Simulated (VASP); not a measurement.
# A single sheet of CrSBr: relaxation and electronic structure, part 2 of 2

Aim: model a single sheet of CrSBr by a slab and find how far its highest filled level lies below the vacuum.

VASP 6.6.1; LDA, spin-polarised from a ferromagnetic start; plane waves and PAW (Br, Cr, S).

Still holding for the runs below: The magnetic state follows from one typed start and may not be the lowest.

So far. Step 2 (Surface relaxation): The run ended after 9 ionic steps, 0.082 eV below its first step, once the forces on the free atoms met EDIFFG = -0.03. Step 3 (Potential and states of the slab): The vacuum level lies 5.81 eV above the highest filled level at the upper face; both faces agree, as the slab has next to no dipole.

## (4) Tunnelling image, filled states within 1 eV (continued)

Local density of states in the window along a and b. Constant height, 2.5 Å above the top atom.

Ten even steps from '0' (0.15 × 1e-4 e/Å³) to '9' (1.44 × 1e-4 e/Å³), each cell a mean:
```
00000000000111111111110000000000
00000000011111111111111100000000
00000001111222222222221111000000
00001111222333333333332221111000
11111222333444555554443332221111
11222233445556666666555443322221
22223344556677778777766554433222
33333445567788889888877655443333
33334455677889999999887765544333
33344556678899999999988766554433
33444556678899999999988766554443
33444556678899999999988766554443
33344456677889999999887766544433
33334455667788999998877665544333
22233344566778888888776654433322
22222334455666777776665544332222
11112223344455555555544433222111
01111112223334444444333222111111
00000111112222333332222111110000
00000000111111222221111110000000
00000000000111111111110000000000
00000000000011111111100000000000
```
Columns: along a (fractional) from 0 to 0.969; rows upwards: along b (fractional) from 0 to 0.975.

Partial charge density in the ca plane at fractional y = 0.000, with atoms of Br and Cr and S within 0.2 Å of it. It is the smooth field of the valence electrons, not physical close to the nuclei.

Values in units of 1e-1 Å⁻³, 5 rows by 16 columns, each cell a mean:
```
0.0 0.0 0.0 0.0 0.0 0.0 0.2 0.2 0.2 0.4 0.4 0.2 0.0 0.0 0.0 0.0
0.0 0.0 0.0 0.0 0.0 0.0 0.1 0.1 2.5 2.7 0.2 0.0 0.0 0.0 0.0 0.0
0.0 0.0 0.0 0.0 0.0 0.0 0.0 0.1 7.1 7.2 0.2 0.0 0.0 0.0 0.0 0.0
0.0 0.0 0.0 0.0 0.0 0.0 0.1 0.2 1.3 1.5 0.3 0.1 0.0 0.0 0.0 0.0
0.0 0.0 0.0 0.0 0.0 0.0 0.2 0.1 0.1 0.3 0.3 0.3 0.0 0.0 0.0 0.0
```
Columns run along c (16.0 Å, from fractional 0.02 to 0.80 of the cell), rows up along a (3.5 Å). Atoms in or near the plane, at fractional coordinates: Br at (0.37, 0.00), Cr at (0.45, 0.50), S at (0.53, 0.00).

Shared out to the nearest atoms, the partial charge density (by size) has 74 % on Cr; its largest share on one atom is 37 % (Cr4), and it takes 3 of the 6 atoms to pass 80 %.

Between its 5th and 95th percentile the partial density varies by a factor of 7.7, which sets the contrast of the image.

## (5) Tunnelling image, empty states within 1 eV

INCAR reads:

```
SYSTEM = CrSBr
PREC = Normal
ENCUT = 300
EDIFF = 1E-05
NELM = 120
ISMEAR = 0
SIGMA = 0.05
LREAL = .FALSE.
ALGO = Fast
GGA = CA
NBANDS = 38
ISPIN = 2
MAGMOM = 0 0 3 3 0 0
LMAXMIX = 4
LWAVE = .FALSE.
LCHARG = .FALSE.
ISTART = 1
LPARD = .TRUE.
NBMOD = -2
EINT = -2.243 -1.223
LSEPB = .FALSE.
LSEPK = .FALSE.
```

POSCAR reads:

```
CrSBr
1.0
    3.5404561400      0.0000000000      0.0000000000
    0.0000000000      4.7554718500      0.0000000000
    0.0000000000      0.0000000000     20.6079277397
Br Cr S
2 2 2
Direct
    0.5000000000      0.5000000000      0.6309741430
    0.0000000000      0.0000000000      0.3690258570
    0.0000000000      0.5000000000      0.5472152263
    0.5000000000      0.0000000000      0.4527847737
    0.0000000000      0.0000000000      0.5273183100
    0.5000000000      0.5000000000      0.4726816900
```

KPOINTS reads:

```
Automatic mesh
0
Gamma
7 5 1
0 0 0
```

Potentials, in the order of the species: Br, Cr and S (LDA family, release 64).

The run starts from files that an earlier step left in the folder.

Started as:

```bash
$ mpirun -np 2 vasp_std
```

Run time: 1.6 s. Hardware: 2 MPI ranks of Intel Xeon 6975P-C (Granite Rapids), shared host; 2 s of CPU time.

Local density of states in the window along a and b. Constant height, 2.5 Å above the top atom.

Values in units of 1e-5 e/Å³, 12 rows by 16 columns, each cell a mean:
```
1.4 1.4 1.4 1.4 1.6 1.7 1.9 2.0 2.1 2.0 1.8 1.6 1.5 1.4 1.4 1.4
1.6 1.6 1.7 1.9 2.1 2.3 2.5 2.7 2.7 2.6 2.4 2.2 2.0 1.8 1.7 1.6
2.2 2.3 2.5 2.8 3.1 3.5 3.8 4.0 4.0 3.9 3.6 3.3 2.9 2.6 2.4 2.2
3.0 3.2 3.5 4.0 4.4 4.9 5.4 5.6 5.7 5.5 5.2 4.7 4.2 3.7 3.3 3.1
3.8 4.0 4.4 4.9 5.5 6.2 6.7 7.1 7.1 6.9 6.5 5.8 5.2 4.6 4.2 3.9
4.3 4.4 4.8 5.4 6.1 6.8 7.5 7.8 7.9 7.7 7.2 6.5 5.8 5.1 4.6 4.3
4.2 4.3 4.7 5.3 6.0 6.7 7.3 7.7 7.8 7.5 7.0 6.4 5.7 5.0 4.5 4.2
3.6 3.8 4.1 4.7 5.2 5.8 6.4 6.7 6.7 6.6 6.1 5.5 4.9 4.4 3.9 3.7
2.8 2.9 3.2 3.6 4.1 4.5 4.9 5.1 5.2 5.0 4.7 4.3 3.8 3.4 3.0 2.8
2.0 2.0 2.2 2.5 2.8 3.1 3.4 3.5 3.6 3.5 3.2 2.9 2.6 2.3 2.1 2.0
1.5 1.5 1.6 1.7 1.9 2.1 2.3 2.4 2.5 2.4 2.2 2.0 1.8 1.6 1.5 1.5
1.3 1.3 1.3 1.4 1.5 1.7 1.8 2.0 2.0 1.9 1.7 1.6 1.4 1.3 1.3 1.3
```
Columns: along a (fractional) from 0 to 0.969; rows upwards: along b (fractional) from 0 to 0.975.

Partial charge density in the ca plane at fractional y = 0.000, with atoms of Br and Cr and S within 0.2 Å of it. It is the smooth field of the valence electrons, not physical close to the nuclei.

Ten steps, logarithmic in the rise over the least value, from '0' (-0.01 Å⁻³) to '9' (0.81 Å⁻³), each cell a mean:
```
11111111211211122223432111111111111111111111
11111111222211332233322111111111111111111111
11111111112224664322211111111111111111111111
11111111112357997532111111111111111111111111
11111111112368998632111111111111111111111111
11111111111236876422111111111111111111111111
11111111122212442222221111111111111111111111
11111111222211222233432111111111111111111111
11111111200111112222442111111111111111111111
```
Columns run along c (16.0 Å, from fractional 0.20 to 0.98 of the cell), rows up along a (3.5 Å). Atoms in or near the plane, at fractional coordinates: Br at (0.37, 0.00), Cr at (0.45, 0.50), S at (0.53, 0.00).

Shared out to the nearest atoms, the partial charge density (by size) has 77 % on Cr; its largest share on one atom is 39 % (Cr4), and it takes 3 of the 6 atoms to pass 80 %.

Between its 5th and 95th percentile the partial density varies by a factor of 5.3, which sets the contrast of the image.

## (6) Derived quantities

This step: slab, LDA; plane waves and PAW (VASP 6.6.1).

This step runs nothing: it gathers the runs above.

Numbers from this step:

* ionisation potential at the upper face: 5.810 eV

## (7) Summary of results

* ionisation potential of the clean slab: 5.81 eV

The ionisation potential is 5.81 eV at both faces. The atom that ends on top (Br) moved inwards by 0.10 Å, counted from the mean of all atoms. The largest moment is 2.88 μB. Semilocal band edges put the ionisation potential too low and the gap too small. The cell in the plane was kept as given and was not relaxed here. The slab has a gap, so the level below the vacuum is counted from the highest filled level.

[Lines on the potential files, build, host, timing and source positions are cut from VASP's logs without a mark.]

[Logs are printed without paths, hosts, clocks, repeated set-up lines and the standing remarks that a program may print on its own settings, such as how far it seeks lower states.]

[Hosts, paths, dates, database ids (printed as entryN), source tags and the programs' standing remarks are cut or masked in the printed files.]

[Runs that stopped without an error message from VASP are left out.]

[In band tables of VASP the shares of atoms and orbitals are scaled to a sum of 1 inside the atoms' spheres.]
